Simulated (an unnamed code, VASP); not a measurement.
# TiSeS: VASP beside the unnamed code, part 2 of 2

One calculation is typed for both programs; each brings its own data sets. How far apart do they land? Of the first pair: The structure shown is the start of the unnamed-code relaxation below; VASP solves that cell, so the two are compared at the walk's first step.

VASP 6.6.1 and the unnamed code.

So far: Starting point; the unnamed code: relaxation, PBE; VASP: single point, PBE, start cell, pair 1.

### Step 3. VASP: single point, PBE, start cell, pair 1 (continued)

Level of this step: PBE, no spin polarisation; plane waves and PAW (Se, Ti_sv, S) (VASP).

Numbers of over 12 decimals in the logs are rounded to 6 here.

OUTCAR, selected parts (step 3):

```text
ion  position               nearest neighbor table
   1  0.667  0.333  0.367-   2 2.52   2 2.52   2 2.52
   2  0.000  0.000  0.317-   3 2.52   3 2.52   1 2.52   1 2.52   3 2.52   1 2.52
   3  0.333  0.667  0.268-   2 2.52   2 2.52   2 2.52

  LATTYP: Found a hexagonal cell.
 ALAT       =     3.5364920000
 C/A-ratio  =     8.3989416631

 Subroutine GETGRP returns: Found  6 space group operations
 (whereof  6 operations were pure point group operations)

The static configuration has the point symmetry C_3v.

 Found     12 irreducible k-points:

   k-points           NKPTS =     12   k-points in BZ     NKDIM =     12   number of bands    NBANDS=     18

   dimension x,y,z NGX =    24 NGY =   24 NGZ =  196
   dimension x,y,z NGXF=    48 NGYF=   48 NGZF=  392

   ENCUT  =  400.0 eV  29.40 Ry    5.42 a.u.   5.77  5.77 48.44*2*pi/ulx,y,z

   NELECT =      24.0000    total number of electrons

 k-points in reciprocal lattice and weights: Automatic mesh
   0.00000000  0.00000000  0.00000000       0.012
   0.11111111 -0.00000000  0.00000000       0.074
   0.22222222 -0.00000000  0.00000000       0.074
   0.33333333  0.00000000  0.00000000       0.074
   0.44444444 -0.00000000  0.00000000       0.074
   0.11111111  0.11111111  0.00000000       0.074
   0.22222222  0.11111111  0.00000000       0.148
   0.33333333  0.11111111  0.00000000       0.148
   0.44444444  0.11111111  0.00000000       0.074
   0.22222222  0.22222222  0.00000000       0.074
   0.33333333  0.22222222  0.00000000       0.148
   0.33333333  0.33333333  0.00000000       0.025

 dipolmoment           0.000000      0.000000     -0.038539 electrons x Angstroem

 average (electrostatic) potential at core
       1 -61.5477       2 -85.5180       3 -94.6206

 E-fermi :  -3.5715

 k-point     1 :       0.0000    0.0000    0.0000
  band No.  band energies     occupation
    ...
      6     -15.8380      2.00000
      7      -7.9469      2.00000
      8      -6.0827      2.00000
      9      -6.0827      2.00000
     10      -4.8652      2.00000
     11      -3.4698      0.23126
     12      -3.4698      0.23126
     13      -3.1999      0.00118
     14      -3.1998      0.00118
     15      -2.6538      0.00000
    ...

 k-point     2 :       0.1111   -0.0000    0.0000
  band No.  band energies     occupation
    ...
      8      -6.4709      2.00000
      9      -6.0425      2.00000
     10      -4.5929      2.00000
     11      -4.5107      2.00000
     12      -4.0392      1.99983
     13      -3.0498      0.00006
     14      -2.6810      0.00000
     15      -2.3859      0.00000
     16      -0.6801      0.00000
     17      -0.2813      0.00000
    ...

 k-point     3 :       0.2222   -0.0000    0.0000
  band No.  band energies     occupation
    ...
      8      -7.0646      2.00000
      9      -5.9731      2.00000
     10      -5.9723      2.00000
     11      -4.5791      2.00000
     12      -4.4741      2.00000
     13      -3.2099      0.00144
     14      -2.3179      0.00000
     15      -2.1137      0.00000
     16      -1.0443      0.00000
     17      -0.4105      0.00000
    ...

  Total       -1.1076485     -1.1076486     -0.4137264     -0.0000000      0.0000000      0.0000000
  in kB       -5.5161910     -5.5161913     -2.0603955     -0.0000000      0.0000000      0.0000000
  external PRESSURE =      -4.3642593 kB  Pullay stress =       0.0000000 kB

  energy-cutoff  :      400.00
  volume of cell :      321.72
      direct lattice vectors                 reciprocal lattice vectors
     3.536492000  0.000000000  0.000000000     0.282766086  0.163255071  0.000000000
    -1.768246000  3.062692000  0.000000000     0.000000000  0.326510142  0.000000000
     0.000000000  0.000000000 29.702790000     0.000000000  0.000000000  0.033666871

 POSITION                                       TOTAL-FORCE (eV/Angst)
 -----------------------------------------------------------------------------------
      1.76825      1.02090     10.89945         0.000000     -0.000000      0.778149
      0.00000      0.00000      9.42375        -0.000000      0.000000     -1.775800
      0.00000      2.04179      7.94805         0.000000      0.000000      0.997651
 -----------------------------------------------------------------------------------
    total drift:                               -0.000000     -0.000060      0.000057

  FREE ENERGIE OF THE ION-ELECTRON SYSTEM (eV)
  ---------------------------------------------------
  free  energy   TOTEN  =       -18.9465901156 eV

  energy  without entropy=      -18.9402613447  energy(sigma->0) =      -18.94342573

 vacuum level on the upper side and lower side of the slab         1.715         2.359

 total charge
# of ion       s       p       d       tot
------------------------------------------
    1        1.469   2.393   0.034   3.896
    2        2.178   6.163   1.772  10.113
    3        1.356   2.327   0.000   3.683
--------------------------------------------------
tot          5.003  10.883   1.806  17.692

[... 3 further parts left out ...]
```

### Step 4. Differences

Known differences besides the potentials themselves: the unnamed code cuts the interaction across the vacuum, VASP repeats the sheet with a dipole correction (LDIPOL); the data sets hold 34 valence electrons in the unnamed code (on its default PAW (the set named soft_2) files) and 24 in VASP; the cutoff is 420 eV in the unnamed code and 400 eV in VASP. Total energies have different zeros and are not compared.

Forces (eV/Å; atoms numbered as in POSCAR):

| atom | unnamed code x, y, z | VASP x, y, z |
| --- | --- | --- |
| Se1 | 0.000, 0.000, 0.753 | 0.000, 0.000, 0.778 |
| Ti2 | 0.000, 0.000, -1.764 | 0.000, 0.000, -1.776 |
| S3 | 0.000, 0.000, 1.011 | 0.000, 0.000, 0.998 |

The forces differ by 10 meV/Å r.m.s., which is 1.4 % of the r.m.s. force of 0.727 eV/Å (both taken over all components). Where the cell holds vacuum, a pressure given here is an average over it and none of the material.

### Step 5. The unnamed code: relaxation, PBE

This run makes the geometry at which the two programs are then compared.

The structure compared here is the end of the unnamed-code relaxation.

This is the run of step 2 again, met here at its other cell.

### Step 6. VASP: single point, PBE, relaxed cell, pair 2

The same cell, functional, mesh and smearing now go to VASP, with its own data sets.

INCAR

```
SYSTEM = TiSeS
PREC = Accurate
ENCUT = 400
EDIFF = 1E-06
NELM = 120
ISMEAR = -1
SIGMA = 0.05
LREAL = .FALSE.
ALGO = Normal
GGA = PE
NBANDS = 18
LASPH = .TRUE.
LORBIT = 11
LWAVE = .FALSE.
LCHARG = .FALSE.
ISIF = 2
LDIPOL = .TRUE.
IDIPOL = 3
DIPOL = 0.5 0.5 0.317
LVHAR = .TRUE.
GGA_COMPAT = .FALSE.
NELMDL = -8
```

POSCAR

```
TiSeS
1.0
    3.4735680041      0.0000000028      0.0000000000
   -1.7367840045      3.0081981319      0.0000000000
    0.0000000000      0.0000000000     29.7027904747
Se Ti S
1 1 1
Direct
    0.6666666667      0.3333333333      0.3688242390
    0.0000000000      0.0000000000      0.3140351722
    0.3333333333      0.6666666667      0.2689451011
```

KPOINTS

```
Automatic mesh
0
Gamma
9 9 1
0 0 0
```

PAW data sets: Se, Ti_sv and S (PBE family, release 64).

On the command line:

```sh
> mpirun -np 1 vasp_std
```

The program printed:

```text
[... set-up lines as in an earlier step ...]
 entering main loop
       N       E                     dE             d eps       ncg     rms          rms(c)
DAV:   1     0.158774959137E+03    0.15877E+03   -0.96521E+03   536   0.823E+02
DAV:   2     0.697775308829E+00   -0.15808E+03   -0.15493E+03   610   0.230E+02
DAV:   3    -0.216197691211E+02   -0.22318E+02   -0.22223E+02   734   0.801E+01
DAV:   4    -0.225381359563E+02   -0.91837E+00   -0.91643E+00   610   0.155E+01
[...]
DAV:  27    -0.191007294744E+02   -0.27196E-05   -0.78045E-08   364   0.121E-03    0.456E-04
DAV:  28    -0.191007310271E+02   -0.15527E-05   -0.33400E-08   334   0.663E-04    0.329E-04
DAV:  29    -0.191007319511E+02   -0.92395E-06   -0.15574E-08   314   0.442E-04
   1 F= -.19100732E+02 E0= -.19097810E+02  d E =-.584460E-02
```

Parts of OUTCAR (step 6):

```text
  Total       -0.0493098     -0.0493098     -0.0339802      0.0000000     -0.0000000      0.0000000
  in kB       -0.2545447     -0.2545447     -0.1754112      0.0000000     -0.0000000      0.0000000
  external PRESSURE =      -0.2281669 kB  Pullay stress =       0.0000000 kB

 POSITION                                       TOTAL-FORCE (eV/Angst)
 -----------------------------------------------------------------------------------
      1.73678      1.00273     10.95511         0.000000     -0.000000      0.020378
      0.00000      0.00000      9.32772        -0.000000      0.000000     -0.000839
     -0.00000      2.00547      7.98842        -0.000000      0.000000     -0.019539
 -----------------------------------------------------------------------------------
    total drift:                               -0.000000      0.000000      0.000273

  FREE ENERGIE OF THE ION-ELECTRON SYSTEM (eV)
  ---------------------------------------------------
  free  energy   TOTEN  =       -19.1007319511 eV

  energy  without entropy=      -19.0948873470  energy(sigma->0) =      -19.09780965

[... 1 part as in an earlier step ...]

[... 2 further parts left out ...]
[key lines of the parts left out:]
E-fermi :  -3.3638
```

### Step 7. Side by side

What differs besides the data sets and the points named for the pairs above, as far as they apply: the data sets hold 34 valence electrons in the unnamed code (on its default PAW (the set named soft_2) files) and 24 in VASP. Total energies have different zeros and are not compared.

The largest component of a force difference here is 20 meV/Å. Where the cell holds vacuum, a pressure given here is an average over it and none of the material.

### Step 8. Results

| Property | Result |
| --- | --- |
| r.m.s. force difference (single point, PBE, start cell, pair 1) | 1.4 % of the r.m.s. force |
| r.m.s. force difference (single point, PBE, relaxed cell, pair 2) | 9.4 meV/Å |

**Reading.** The r.m.s. force difference is 9.4 meV/Å (single point, PBE, relaxed cell, pair 2), within the 12 meV/Å picked in this series as the mark of a large difference. The data sets hold unlike numbers of valence electrons (34 in the unnamed code and 24 in VASP), so part of the differences may come from the potentials. Such differences can come from data sets, numerical settings and the points named under the comparisons, not from the functional's error against experiment.

[Lines on the potential files, build, host, timing and source positions are cut from VASP's logs without a mark.]

[Logs are printed without paths, hosts, clocks, repeated set-up lines and the standing remarks that a program may print on its own settings, such as how far it seeks lower states.]

[Hosts, paths, dates, database ids (printed as entryN), source tags and the programs' standing remarks are cut or masked in the printed files.]

[VASP runs that did not converge can be left out without a line of their own.]
